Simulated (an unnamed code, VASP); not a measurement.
# Hf (Hafnium): VASP beside the unnamed code, part 2 of 2

Wanted: the spread between two codes on one cell, functional and k mesh. The structure shown comes from an earlier run, which isn't shown and may have moved the atoms alone.

VASP 6.6.1 and the unnamed code.

So far: The structure; the unnamed code: elastic constants, PBEsol.

## Step 3: VASP: elastic constants, PBEsol

Level of this step: PBEsol; plane waves and PAW (Hf_pv) (VASP).

The same cell, functional, mesh and smearing now go to VASP, with its own data sets.

Lines of VASP's logs that name or quote its potential files are left out.

File INCAR:

```
SYSTEM = Hf
PREC = Accurate
ENCUT = 500
EDIFF = 1E-08
NELM = 120
ISMEAR = 1
SIGMA = 0.25
LREAL = .FALSE.
ALGO = Normal
GGA = PS
NBANDS = 16
LASPH = .TRUE.
LORBIT = 11
LWAVE = .FALSE.
LCHARG = .FALSE.
ISIF = 3
IBRION = 6
NFREE = 2
POTIM = 0.015
NSW = 1
GGA_COMPAT = .FALSE.
KPAR = 2
```

File POSCAR:

```
Hf
1.0
    3.1594849150      0.0000000000      0.0000000000
   -1.5797424575      2.7361941993      0.0000000000
    0.0000000000      0.0000000000      4.9973963778
Hf
2
Direct
    0.3333333333      0.6666666667      0.2500000000
    0.6666666667      0.3333333333      0.7500000000
```

File KPOINTS:

```
Automatic mesh
0
Gamma
21 21 12
0 0 0
```

PAW data sets: Hf_pv (PBE family, release 64).

The run is started by

```sh
$ mpirun -np 2 vasp_std
```

Numbers of over 12 decimals in the logs are rounded to 6 here.

The log of the run:

```text
[banner, memory and clock lines left out]
running    2 mpi-ranks, on    1 nodes
 distrk:  each k-point on    1 cores,    2 groups
 distr:  one band on    1 cores,    1 groups

 POSCAR found type information on POSCAR Hf
 POSCAR found :  1 types and       2 ions
|                                                                             |
|               ----> ADVICE to this user running VASP <----                  |
|                                                                             |
|     You enforced a specific xc type in the INCAR file but a different       |
|     [... a line on the potential file left out ...]
|     I HOPE YOU KNOW WHAT YOU ARE DOING!                                     |
|                                                                             |

 LDA part: xc-table for (Slater+PW92), standard interpolation
 POSCAR, INCAR and KPOINTS ok, starting setup
 FFT: planning ... GRIDC
 FFT: planning ... GRID_SOFT
 FFT: planning ... GRID
 WAVECAR not read
 entering main loop
       N       E                     dE             d eps       ncg     rms          rms(c)
DAV:   1     0.453020820433E+02    0.45302E+02   -0.11389E+04 10808   0.116E+03
DAV:   2    -0.202088507805E+02   -0.65511E+02   -0.64097E+02 14304   0.248E+02
DAV:   3    -0.217489452364E+02   -0.15401E+01   -0.15324E+01 14208   0.263E+01
DAV:   4    -0.217604286261E+02   -0.11483E-01   -0.11479E-01 13336   0.278E+00
DAV:   5    -0.217605716105E+02   -0.14298E-03   -0.14298E-03 14168   0.256E-01    0.671E+01
DAV:   6    -0.212090165971E+02    0.55156E+00   -0.49684E-01 12824   0.470E+00    0.397E+01
DAV:   7    -0.210143212878E+02    0.19470E+00   -0.82277E-01 13256   0.581E+00    0.186E+00
DAV:   8    -0.210041664414E+02    0.10155E-01   -0.51981E-02 12272   0.157E+00    0.366E-01
DAV:   9    -0.210042678252E+02   -0.10138E-03   -0.11095E-03 14928   0.244E-01    0.193E-01
DAV:  10    -0.210042586595E+02    0.91657E-05   -0.45575E-05 12520   0.487E-02    0.201E-01
DAV:  11    -0.210042598454E+02   -0.11859E-05   -0.46191E-06 14680   0.154E-02    0.122E-02
DAV:  12    -0.210042599222E+02   -0.76802E-07   -0.41994E-07 12744   0.445E-03    0.432E-03
DAV:  13    -0.210042598691E+02    0.53127E-07   -0.14118E-08 10384   0.937E-04    0.154E-03
DAV:  14    -0.210042598467E+02    0.22369E-07   -0.13272E-09  7536   0.311E-04    0.245E-04
DAV:  15    -0.210042598446E+02    0.20691E-08   -0.20763E-10  7152   0.116E-04
   1 F= -.21004260E+02 E0= -.21006263E+02  d E =0.600915E-02
[... from here on, the cycles between the ionic steps are left out ...]
   2 F= -.20996974E+02 E0= -.20999049E+02  d E =0.622247E-02
   9 F= -.21002169E+02 E0= -.21004134E+02  d E =0.589451E-02
  10 F= -.21002708E+02 E0= -.21004677E+02  d E =0.590911E-02
  11 F= -.21002708E+02 E0= -.21004677E+02  d E =0.590912E-02
  12 F= -.21002704E+02 E0= -.21004673E+02  d E =0.590660E-02
  13 F= -.21002704E+02 E0= -.21004673E+02  d E =0.590660E-02
  14 F= -.21004032E+02 E0= -.21006022E+02  d E =0.597195E-02
  15 F= -.21004032E+02 E0= -.21006022E+02  d E =0.597194E-02
  16 F= -.21003858E+02 E0= -.21005876E+02  d E =0.605437E-02
 Finite differences progress:
  Degree of freedom:   8/  8
  Displacement:        1/  2
  Total:              15/ 16
 bond charge predicted
       N       E                     dE             d eps       ncg     rms          rms(c)
DAV:   1    -0.209939430265E+02    0.99148E-02   -0.24722E+00 16672   0.130E+01    0.856E-01
DAV:   2    -0.210039358943E+02   -0.99929E-02   -0.11644E-01 19120   0.254E+00    0.222E-01
DAV:   3    -0.210039007079E+02    0.35186E-04   -0.10267E-03 22632   0.255E-01    0.874E-02
DAV:   4    -0.210038620067E+02    0.38701E-04   -0.97104E-05 19224   0.837E-02    0.238E-02
DAV:   5    -0.210038582902E+02    0.37164E-05   -0.10066E-05 20952   0.264E-02    0.618E-03
DAV:   6    -0.210038579506E+02    0.33965E-06   -0.95387E-07 21296   0.753E-03    0.229E-03
DAV:   7    -0.210038578594E+02    0.91143E-07   -0.22513E-07 20160   0.391E-03    0.704E-04
DAV:   8    -0.210038578548E+02    0.46580E-08   -0.15425E-08 13728   0.103E-03
  17 F= -.21003858E+02 E0= -.21005876E+02  d E =0.605438E-02
 Finite differences progress:
  Degree of freedom:   8/  8
  Displacement:        2/  2
  Total:              16/ 16
```

Parts of OUTCAR (step 3):

```text
ion  position               nearest neighbor table
   1  0.333  0.667  0.250-   2 3.09   2 3.09   2 3.09   2 3.09   2 3.09   2 3.09
   2  0.667  0.333  0.750-   1 3.09   1 3.09   1 3.09   1 3.09   1 3.09   1 3.09

  LATTYP: Found a hexagonal cell.
 ALAT       =     3.1594849150
 C/A-ratio  =     1.5817123716

 Subroutine GETGRP returns: Found 24 space group operations
 (whereof 12 operations were pure point group operations)

The static configuration has the point symmetry D_3d.
 The point group associated with its full space group is D_6h.

 Found    336 irreducible k-points:

   k-points           NKPTS =    336   k-points in BZ     NKDIM =    336   number of bands    NBANDS=     16

   dimension x,y,z NGX =    24 NGY =   24 NGZ =   36
   dimension x,y,z NGXF=    48 NGYF=   48 NGZF=   72

   ENCUT  =  500.0 eV  36.75 Ry    6.06 a.u.   5.76  5.76  9.11*2*pi/ulx,y,z

   NELECT =      20.0000    total number of electrons

 k-points in reciprocal lattice and weights: Automatic mesh
   0.00000000  0.00000000  0.00000000       0.000
   0.04761905 -0.00000000  0.00000000       0.001
   0.09523810 -0.00000000  0.00000000       0.001
   0.14285714 -0.00000000  0.00000000       0.001
   0.19047619 -0.00000000  0.00000000       0.001
   0.23809524  0.00000000  0.00000000       0.001
   0.28571429 -0.00000000  0.00000000       0.001
   0.33333333 -0.00000000  0.00000000       0.001
   0.38095238 -0.00000000  0.00000000       0.001
[...]
0.33333333  0.28571429  0.50000000       0.002
   0.33333333  0.33333333  0.50000000       0.000

 average (electrostatic) potential at core
       1 -36.8189       2 -36.8188

 E-fermi :   5.0199

 k-point     1 :       0.0000    0.0000    0.0000
  band No.  band energies     occupation
    ...
      4     -25.0260      2.00000
      5     -25.0226      2.00000
      6     -25.0226      2.00000
      7      -2.5039      2.00000
      8       1.1771      2.00000
      9       5.8000     -0.00009
     10       6.1763     -0.00000
     11       6.1763     -0.00000
     12       6.4747     -0.00000
     13       7.0351     -0.00000
    ...

 k-point     2 :       0.0476   -0.0000    0.0000
  band No.  band energies     occupation
    ...
      4     -25.0379      2.00000
      5     -25.0291      2.00000
      6     -25.0245      2.00000
      7      -2.4317      2.00000
      8       1.2487      2.00000
      9       5.6948     -0.00091
     10       5.9425     -0.00000
     11       6.2440     -0.00000
     12       6.6647     -0.00000
     13       6.9544     -0.00000
    ...

 k-point     3 :       0.0952   -0.0000    0.0000
  band No.  band energies     occupation
    ...
      4     -25.0822      2.00000
      5     -25.0382      2.00000
      6     -25.0301      2.00000
      7      -2.2187      2.00000
      8       1.4566      2.00000
      9       5.4033     -0.05226
     10       5.5602     -0.00917
     11       6.4461     -0.00000
     12       6.7115     -0.00000
     13       6.9649     -0.00000
    ...

  Total       -0.0903647     -0.0903647     -0.1166558      0.0000000     -0.0000000     -0.0000000
  in kB       -3.3512174     -3.3512174     -4.3262316      0.0000000     -0.0000000     -0.0000000
  external PRESSURE =      -3.6762221 kB  Pullay stress =       0.0000000 kB

  energy-cutoff  :      500.00
  volume of cell :       43.20
      direct lattice vectors                 reciprocal lattice vectors
     3.159484915  0.000000000  0.000000000     0.316507287  0.182735568  0.000000000
    -1.579742458  2.736194199  0.000000000     0.000000000  0.365471135  0.000000000
     0.000000000  0.000000000  4.997396378     0.000000000  0.000000000  0.200104199

 POSITION                                       TOTAL-FORCE (eV/Angst)
 -----------------------------------------------------------------------------------
     -0.00000      1.82413      1.23435         0.000000     -0.000000      0.053957
      1.57974      0.91206      3.74805        -0.000000      0.000000     -0.053957
 -----------------------------------------------------------------------------------
    total drift:                               -0.000000      0.000000     -0.000893

  FREE ENERGIE OF THE ION-ELECTRON SYSTEM (eV)
  ---------------------------------------------------
  free  energy   TOTEN  =       -21.0038578548 eV

  energy  without entropy=      -21.0099122327  energy(sigma->0) =      -21.00587598

  SYMMETRIZED ELASTIC MODULI (kBar)
 Direction    XX          YY          ZZ          XY          YZ          ZX
 --------------------------------------------------------------------------------
 XX        2007.4659    631.7731    734.6113      0.0000      0.0000      0.0000
 YY         631.7731   2007.4659    734.6113      0.0000     -0.0000     -0.0000
 ZZ         734.6113    734.6113   2072.1333     -0.0000      0.0000     -0.0000
 XY           0.0000      0.0000     -0.0000    687.8464     -0.0000      0.0000
 YZ          -0.0000     -0.0000      0.0000     -0.0000    511.6188      0.0000
 ZX           0.0000     -0.0000     -0.0000      0.0000      0.0000    511.6187
 --------------------------------------------------------------------------------

 Eigenvectors and eigenvalues of the dynamical matrix
 ----------------------------------------------------

   1 f  =    3.138923 THz    19.722438 2PiTHz  104.703217 cm-1    12.981539 meV
             X         Y         Z           dx          dy          dz
     -0.000000  1.824129  1.249349     0.000000    0.000000    0.707107
      1.579742  0.912065  3.748047    -0.000000   -0.000000   -0.707107

   2 f  =    2.356529 THz    14.806508 2PiTHz   78.605345 cm-1     9.745816 meV
             X         Y         Z           dx          dy          dz
     -0.000000  1.824129  1.249349     0.000000   -0.707107    0.000000
      1.579742  0.912065  3.748047    -0.000000    0.707107   -0.000000

   3 f  =    2.356529 THz    14.806508 2PiTHz   78.605345 cm-1     9.745816 meV
             X         Y         Z           dx          dy          dz
     -0.000000  1.824129  1.249349    -0.707107    0.000000    0.000000
      1.579742  0.912065  3.748047     0.707107    0.000000    0.000000

   4 f  =    0.000000 THz     0.000000 2PiTHz    0.000001 cm-1     0.000000 meV
             X         Y         Z           dx          dy          dz
     -0.000000  1.824129  1.249349     0.694397    0.093753    0.094992
      1.579742  0.912065  3.748047     0.694397    0.093753    0.094992

   5 f  =    0.000000 THz     0.000000 2PiTHz    0.000000 cm-1     0.000000 meV
             X         Y         Z           dx          dy          dz
     -0.000000  1.824129  1.249349     0.092028    0.028160   -0.700527
      1.579742  0.912065  3.748047     0.092028    0.028160   -0.700527

   6 f/i=    0.000000 THz     0.000000 2PiTHz    0.000000 cm-1     0.000000 meV
             X         Y         Z           dx          dy          dz
     -0.000000  1.824129  1.249349    -0.096663    0.700298    0.015452
      1.579742  0.912065  3.748047    -0.096663    0.700298    0.015452

 ELASTIC MODULI CONTR FROM IONIC RELAXATION (kBar)
 Direction    XX          YY          ZZ          XY          YZ          ZX
 --------------------------------------------------------------------------------
 XX        -125.5597    125.5597     -0.0000      0.0000      0.0000     -0.0000
 YY         125.5597   -125.5597      0.0000     -0.0000      0.0000      0.0000
 ZZ          -0.0000      0.0000     -0.0000      0.0000      0.0000     -0.0000
 XY           0.0000     -0.0000      0.0000   -125.5597      0.0000      0.0000
 YZ           0.0000      0.0000      0.0000      0.0000      0.0000      0.0000
 ZX          -0.0000      0.0000     -0.0000      0.0000      0.0000     -0.0000
 --------------------------------------------------------------------------------

 TOTAL ELASTIC MODULI (kBar)
 Direction    XX          YY          ZZ          XY          YZ          ZX
 --------------------------------------------------------------------------------
 XX        1881.9061    757.3328    734.6113      0.0000      0.0000     -0.0000
 YY         757.3328   1881.9061    734.6113     -0.0000     -0.0000     -0.0000
 ZZ         734.6113    734.6113   2072.1333     -0.0000      0.0000     -0.0000
 XY           0.0000     -0.0000     -0.0000    562.2867     -0.0000      0.0000
 YZ          -0.0000     -0.0000      0.0000     -0.0000    511.6188      0.0000
 ZX          -0.0000     -0.0000     -0.0000      0.0000      0.0000    511.6187
 --------------------------------------------------------------------------------

 total charge
# of ion       s       p       d       tot
------------------------------------------
    1        0.401   6.402   1.597   8.400
    2        0.401   6.402   1.597   8.400
--------------------------------------------------
tot          0.803  12.804   3.193  16.800

[... 3 further parts left out ...]
```

Levels, forces or a CONTCAR printed for this step are those of its last displaced cell, not of the structure at rest.

## Step 4: Comparison

Known differences besides the potentials themselves: the data sets hold 52 valence electrons in the unnamed code (on its default PAW (the set named soft_2) files) and 20 in VASP; the cutoff is 420 eV in the unnamed code and 500 eV in VASP; the unnamed code makes its cores anew for this functional, VASP keeps those of its PBE data sets; VASP takes each elastic constant from one size of strain, the unnamed code from those that its log lists. Total energies have different zeros and are not compared.

The two programs side by side:

```
 quantity  unnamed  VASP  difference
C11 (GPa)   186.8  188.2     -0.74 %
C22 (GPa)   186.8  188.2     -0.74 %
C33 (GPa)   206.5  207.2     -0.34 %
C12 (GPa)    75.3   75.7     -0.52 %
C13 (GPa)    73.0   73.5     -0.69 %
C23 (GPa)    73.0   73.5     -0.69 %
C44 (GPa)    51.0   51.2     -0.38 %
C55 (GPa)    51.0   51.2     -0.38 %
C66 (GPa)    55.7   56.2     -0.89 %
```

## Step 5: Results

```
difference in C66 (elastic constants, PBEsol) : -0.89 %
```

The difference in C66 is -0.89 % (elastic constants, PBEsol), within the 5 % picked in this series as the mark of a large difference. The data sets hold unlike numbers of valence electrons (52 in the unnamed code and 20 in VASP), so part of the differences may come from the potentials. Such differences can come from data sets, numerical settings and the points named under the comparisons, not from the functional's error against experiment.

[Lines on the potential files, build, host, timing and source positions are cut from VASP's logs without a mark.]

[Logs are printed without paths, hosts, clocks, repeated set-up lines and the standing remarks that a program may print on its own settings, such as how far it seeks lower states.]

[Hosts, paths, dates, database ids (printed as entryN), source tags and the programs' standing remarks are cut or masked in the printed files.]

[VASP runs that did not converge can be left out without a line of their own.]
